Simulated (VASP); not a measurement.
# Ni2B3Pt (P4/mmm) in VASP: single point with PBE

Aim: the single point of Ni2B3Pt with PBE.

Everything below comes from runs of VASP 6.6.1. Logs are shortened: lines on timing, memory, paths and dates and some standing lists are left out, and cuts for length are marked.

### 1 The cell of the first run

The structure is tetragonal, space group P4/mmm (No. 123). The conventional cell has a = 2.595 Å, b = 2.595 Å, c = 7.758 Å, α = 90.00°, β = 90.00°, γ = 90.00°. Within 2.9 Å of B (site symmetry 4mm) lie 4 Ni at 2.17 Å and 4 Pt at 2.32 Å and 6 B at 2.45 to 2.85 Å. Within 3.0 Å of B (site symmetry 4/mmm) lie 8 Ni at 2.24 Å and 6 B at 2.45 to 2.59 Å. Ni (site symmetry 4mm) has 8 B at 2.17 to 2.24 Å and 5 Ni at 2.57 to 2.59 Å and 1 Pt at 2.59 Å within 2.9 Å. Within 3.1 Å of Pt (site symmetry 4/mmm) lie 8 B at 2.32 Å and 2 Ni at 2.59 Å and 4 Pt at 2.59 Å.

### 2 Single point, PBE, collinear spin, ferromagnetic start (Al replaced by B, lengths x 0.911, strained)

INCAR reads:

```
ALGO = Normal ; EDIFF = 1E-7
ENCUT = 520 ; GGA = PE
ISIF = 2 ; ISMEAR = 0
ISPIN = 2 ; LASPH = True
LCHARG = False ; LMAXMIX = 4
LORBIT = 11 ; LREAL = False
LWAVE = False ; MAGMOM = 0 0 0 2 2 0
NBANDS = 32 ; NELM = 150
PREC = Accurate ; SIGMA = 0.1
```

KPOINTS reads:

```
k-points
0
Gamma
  8 8 4
```

POSCAR reads:

```
Ni2B3Pt
1.0
    2.5947950061      0.0000000000      0.0000000000
    0.0000000000      2.5947950061      0.0000000000
    0.0000000000      0.0000000000      7.7576804744
B Ni Pt
3 2 1
Direct
    0.5000000000      0.5000000000      0.1837450000
    0.5000000000      0.5000000000      0.5000000000
    0.5000000000      0.5000000000      0.8162550000
    0.0000000000      0.0000000000      0.3342650000
    0.0000000000      0.0000000000      0.6657350000
    0.0000000000      0.0000000000      0.0000000000
```

Potentials or basis: VASP PAW PBE potentials, release 64 (B, Ni, Pt).

On the command line:

```bash
$ cat potpaw_PBE.64/B/POTCAR potpaw_PBE.64/Ni/POTCAR potpaw_PBE.64/Pt/POTCAR > POTCAR
$ mpirun -np 1 vasp_std > vasp.out
```

OUTCAR:

```text
EDIFF = 1E-7
   ENCUT = 520
   GGA = PE
   ISIF = 2
   ISMEAR = 0
   ISPIN = 2
   LASPH = True
   LORBIT = 11
   LREAL = False
   NELM = 150
   PREC = Accurate

 ion  position               nearest neighbor table
   1  0.500  0.500  0.184-   4 2.17   4 2.17   4 2.17   4 2.17   6 2.32   6 2.32   6 2.32   6 2.32

   2  0.500  0.500  0.500-   4 2.24   5 2.24   4 2.24   5 2.24   4 2.24   5 2.24   4 2.24   5 2.24

   3  0.500  0.500  0.816-   5 2.17   5 2.17   5 2.17   5 2.17   6 2.32   6 2.32   6 2.32   6 2.32

   4  0.000  0.000  0.334-   1 2.17   1 2.17   1 2.17   1 2.17   2 2.24   2 2.24   2 2.24   2 2.24
                             5 2.57   6 2.59
   5  0.000  0.000  0.666-   3 2.17   3 2.17   3 2.17   3 2.17   2 2.24   2 2.24   2 2.24   2 2.24
                             4 2.57   6 2.59
   6  0.000  0.000  0.000-   1 2.32   3 2.32   1 2.32   3 2.32   1 2.32   3 2.32   1 2.32   3 2.32
                             4 2.59   5 2.59

  LATTYP: Found a simple tetragonal cell.
 ALAT       =     2.5947950061
 C/A-ratio  =     2.9897084186

  Lattice vectors:

 A1 = (   2.5947950061,   0.0000000000,   0.0000000000)
 A2 = (   0.0000000000,   2.5947950061,   0.0000000000)
 A3 = (   0.0000000000,   0.0000000000,   7.7576804744)

Analysis of symmetry for initial positions (statically):
=====================================================================
 Subroutine PRICEL returns:
 Original cell was already a primitive cell.

 Routine SETGRP: Setting up the symmetry group for a
 simple tetragonal supercell.

 Subroutine GETGRP returns: Found 16 space group operations
 (whereof 16 operations were pure point group operations)
 out of a pool of 16 trial point group operations.

The static configuration has the point symmetry D_4h.

Analysis of symmetry for dynamics (positions and initial velocities):
=====================================================================
 Subroutine PRICEL returns:
 Original cell was already a primitive cell.

 Routine SETGRP: Setting up the symmetry group for a
 simple tetragonal supercell.

 Subroutine GETGRP returns: Found 16 space group operations
 (whereof 16 operations were pure point group operations)
 out of a pool of 16 trial point group operations.

The dynamic configuration has the point symmetry D_4h.

Analysis of structural, dynamic, and magnetic symmetry:
=====================================================================
 Subroutine PRICEL returns:
 Original cell was already a primitive cell.

 Routine SETGRP: Setting up the symmetry group for a
 simple tetragonal supercell.

 Subroutine GETGRP returns: Found 16 space group operations
 (whereof 16 operations were pure point group operations)
 out of a pool of 16 trial point group operations.

The overall configuration has the point symmetry D_4h.

 Subroutine INISYM returns: Found 16 space group operations
 (whereof 16 operations are pure point group operations),
 and found     1 'primitive' translations

----------------------------------------------------------------------------------------

                                     Primitive cell

  volume of cell :      52.2322

  direct lattice vectors                    reciprocal lattice vectors
     2.594795006  0.000000000  0.000000000     0.385386899  0.000000000  0.000000000
     0.000000000  2.594795006  0.000000000     0.000000000  0.385386899  0.000000000
     0.000000000  0.000000000  7.757680474     0.000000000  0.000000000  0.128904510

  length of vectors
     2.594795006  2.594795006  7.757680474     0.385386899  0.385386899  0.128904510

  position of ions in fractional coordinates (direct lattice)
     0.500000000  0.500000000  0.183745000
     0.500000000  0.500000000  0.500000000
     0.500000000  0.500000000  0.816255000
     0.000000000  0.000000000  0.334265000
     0.000000000  0.000000000  0.665735000
     0.000000000  0.000000000  0.000000000

  ion indices of the primitive-cell ions
   primitive index   ion index
                 1           1
                 2           2
                 3           3
[... 37 lines left out ...]
  0.125000  0.125000  0.000000      4.000000
[... 16 lines left out ...]
  0.375000  0.125000  0.250000     16.000000
  0.500000  0.125000  0.250000      8.000000
 [... further k-points ...]
   k-points           NKPTS =     45   k-points in BZ     NKDIM =     45   number of bands    NBANDS=     32
   number of dos      NEDOS =    301   number of ions     NIONS =      6
   total plane-waves  NPLWV =  24000
   dimension x,y,z NGX =    20 NGY =   20 NGZ =   60
   dimension x,y,z NGXF=    40 NGYF=   40 NGZF=  120
   ions per type =               3   2   1
   NGX,Y,Z   is equivalent  to a cutoff of  12.81, 12.81, 12.86 a.u.
   NGXF,Y,Z  is equivalent  to a cutoff of  25.63, 25.63, 25.72 a.u.
 SYSTEM =  unknown system
   PREC   = accura    normal or accurate (medium, high low for compatibility)
   ISTART =      0    job   : 0-new  1-cont  2-samecut
   ICHARG =      2    charge: 1-file 2-atom 10-const
   ISPIN  =      2    spin polarized calculation?
   LNONCOLLINEAR =      F non collinear calculations
   LSORBIT =      F    spin-orbit coupling
   LASPH  =      T    aspherical Exc in radial PAW
   ENCUT  =  520.0 eV  38.22 Ry    6.18 a.u.   4.82  4.82 14.42*2*pi/ulx,y,z
   NELM   =    150;   NELMIN=  2; NELMDL= -5     # of ELM steps
   EDIFF  = 0.1E-06   stopping-criterion for ELM
   LREAL  =      F    real-space projection
   EDIFFG = 0.1E-05   stopping-criterion for IOM
   NSW    =      0    number of steps for IOM
   IBRION =     -1    ionic relax: 0-MD 1-quasi-New 2-CG
   NFREE  =      0    steps in history (QN), initial steepest desc. (CG)
   ISIF   =      2    stress and relaxation
   ISYM   =      2    0-nonsym 1-usesym 2-fastsym
   POTIM  = 0.5000    time-step for ionic-motion
   TEBEG  =    0.0;   TEEND  =   0.0 temperature during run
   PSTRESS=    0.0 pullay stress
   NELECT =      39.0000    total number of electrons
   NUPDOWN=      -1.0000    fix difference up-down
   EMIN   =  10.00;   EMAX   =-10.00  energy-range for DOS
   EFERMI =   0.00;   METHOD = LEGACY
   ISMEAR =     0;   SIGMA  =   0.10  broadening in eV -4-tet -1-fermi 0-gaus
   EFERMI_NEDOS =   21; number of points for ismear=-14 and -15
   IALGO  =     38    algorithm
   IMIX   =      4    mixing-type and parameters
     AMIX     =   0.40;   BMIX     =  1.00
     AMIX_MAG =   1.60;   BMIX_MAG =  1.00
  volume/ion in A,a.u.               =       8.71        58.75
  Fermi-wavevector in a.u.,A,eV,Ry     =   1.485196  2.806613 30.011819  2.205806
  Thomas-Fermi vector in A             =   2.598638
   LORBIT       =     11    0 simple, 1 ext, 2 COOP (PROOUT), +10 PAW based schemes
   GGA     = PE    functional components
   LHFCALC =     F    Hartree Fock is set to
   AEXX    =    0.0000 exact exchange contribution
   IVDW    =     0    specifies the selected vdW correction
   LEPSILON=     F    determine dielectric tensor
   LRPA    =     F    only Hartree local field effects (RPA)
 spin polarized calculation
 Gauss-broadening in eV      SIGMA  =   0.10
  energy-cutoff  :      520.00
  volume of cell :       52.23
 maximum number of plane-waves:      1432
 NGX is ok and might be reduce to    20
   NGX =  9   NGY =  9   NGZ = 29

 number of electron      39.0000034 magnetization       0.0001640

 number of electron      39.0000034 magnetization      -0.0001550

 Free energy of the ion-electron system (eV)
  ---------------------------------------------------
  ext. energy  EPLUGINS =         0.00000000
  ---------------------------------------------------
  free energy    TOTEN  =       -34.99233259 eV

  energy without entropy =      -34.97714015  energy(sigma->0) =      -34.98473637

 E-fermi :  11.6677     XC(G=0): -13.5358

 val. band max:       11.6660716104   @ k =   0.2500   0.1250   0.0000
 cond. band min:      11.6715982717   @ k =   0.5000   0.0000   0.5000
 fundamental gap:      0.0055266614
 Fermi energy:        11.6676594163

 spin component 1

 k-point     1 :       0.0000    0.0000    0.0000
  band No.  band energies     occupation
      1      -3.0080      1.00000
      2      -0.4582      1.00000
      3      -0.2403      1.00000
      4       3.2130      1.00000
      5       3.4130      1.00000
      6       5.3400      1.00000
[... 805 lines left out ...]
     30      23.1004      0.00000
     31      24.3770      0.00000

 [... further k-points ...]

 spin component 2

 k-point     1 :       0.0000    0.0000    0.0000
  band No.  band energies     occupation
      1      -3.0080      1.00000
      2      -0.4582      1.00000
      3      -0.2403      1.00000
      4       3.2130      1.00000
      5       3.4130      1.00000
      6       5.3400      1.00000
[... 805 lines left out ...]
     30      23.1004      0.00000
     31      24.3770      0.00000

 [... further k-points ...]

 [bands above 31 left out]

------------------------ aborting loop because EDIFF is reached ----------------------------------------

  FORCE on cell =-STRESS in cart. coord.  units (eV):
  Direction    XX          YY          ZZ          XY          YZ          ZX
  --------------------------------------------------------------------------------------
  -------------------------------------------------------------------------------------
  Total        5.3049267      5.3049267      2.9589385      0.0000000      0.0000000     -0.0000000
  in kB      162.7241360    162.7241360     90.7629337      0.0000000      0.0000000     -0.0000000
  external PRESSURE =     138.7370686 kB  Pullay stress =       0.0000000 kB

 VOLUME and BASIS-vectors are now :
 -----------------------------------------------------------------------------
  energy-cutoff  :      520.00
  volume of cell :       52.23
      direct lattice vectors                 reciprocal lattice vectors
     2.594795006  0.000000000  0.000000000     0.385386899  0.000000000  0.000000000
     0.000000000  2.594795006  0.000000000     0.000000000  0.385386899  0.000000000
     0.000000000  0.000000000  7.757680474     0.000000000  0.000000000  0.128904510

 POSITION                                       TOTAL-FORCE (eV/Angst)
 -----------------------------------------------------------------------------------
      1.29740      1.29740      1.42543        -0.000000     -0.000000      1.743081
      1.29740      1.29740      3.87884        -0.000000     -0.000000      0.000000
      1.29740      1.29740      6.33225         0.000000     -0.000000     -1.743081
      0.00000      0.00000      2.59312        -0.000000      0.000000      0.379699
      0.00000      0.00000      5.16456        -0.000000      0.000000     -0.379699
      0.00000      0.00000      0.00000        -0.000000     -0.000000      0.000000
 -----------------------------------------------------------------------------------
    total drift:                                0.000000      0.000000      0.000000

  FREE ENERGIE OF THE ION-ELECTRON SYSTEM (eV)
  ---------------------------------------------------
  free  energy   TOTEN  =       -34.9923325869 eV

  energy  without entropy=      -34.9771401489  energy(sigma->0) =      -34.98473637

 total charge

# of ion       s       p       d       tot
------------------------------------------
    1        0.659   1.014   0.000   1.673
    2        0.617   0.968   0.000   1.585
    3        0.659   1.014   0.000   1.673
    4        0.480   0.678   8.491   9.649
    5        0.480   0.678   8.491   9.649
    6        0.739   0.984   8.236   9.958
--------------------------------------------------
tot          3.634   5.336  25.217  34.187

 magnetization (x)

# of ion       s       p       d       tot
------------------------------------------
    1       -0.000  -0.000   0.000  -0.000
    2       -0.000  -0.000   0.000  -0.000
    3       -0.000  -0.000   0.000  -0.000
    4       -0.000  -0.000  -0.000  -0.000
    5       -0.000  -0.000  -0.000  -0.000
    6        0.000   0.000  -0.000  -0.000
--------------------------------------------------
tot         -0.000  -0.000  -0.000  -0.000
```

It took 3.9 min on 1 thread of Intel Xeon Platinum 8259CL at 2.50GHz (Skylake/Cascade Lake), shared host; peak memory 0.26 GiB.

What came out:

```
Free energy                                           : -34.9923 eV
Pressure                                              : 13.9 GPa
Largest force                                         : 1.743 eV/Å
Net moment                                            : 0.00 μB per cell
Valence electrons inside the program's atomic spheres : B 1.67, 1.58; Ni 9.65; Pt 9.96
```

Forces on the atoms (eV/Å):
```
B    0.000  0.000  1.743
B    0.000  0.000  0.000
B    0.000  0.000 -1.743
Ni   0.000  0.000  0.380
Ni   0.000  0.000 -0.380
Pt   0.000  0.000  0.000
```

Caveat: the cell differs from its parent crystal (Al replaced by B, lengths x 0.911, strained); the starting moments collapsed, and a magnetic state may lie lower; spin-orbit coupling is left out, which moves the levels of the heavy elements; forces of over 1 eV/Å act on the atoms, so gaps and moduli don't describe the material at rest.
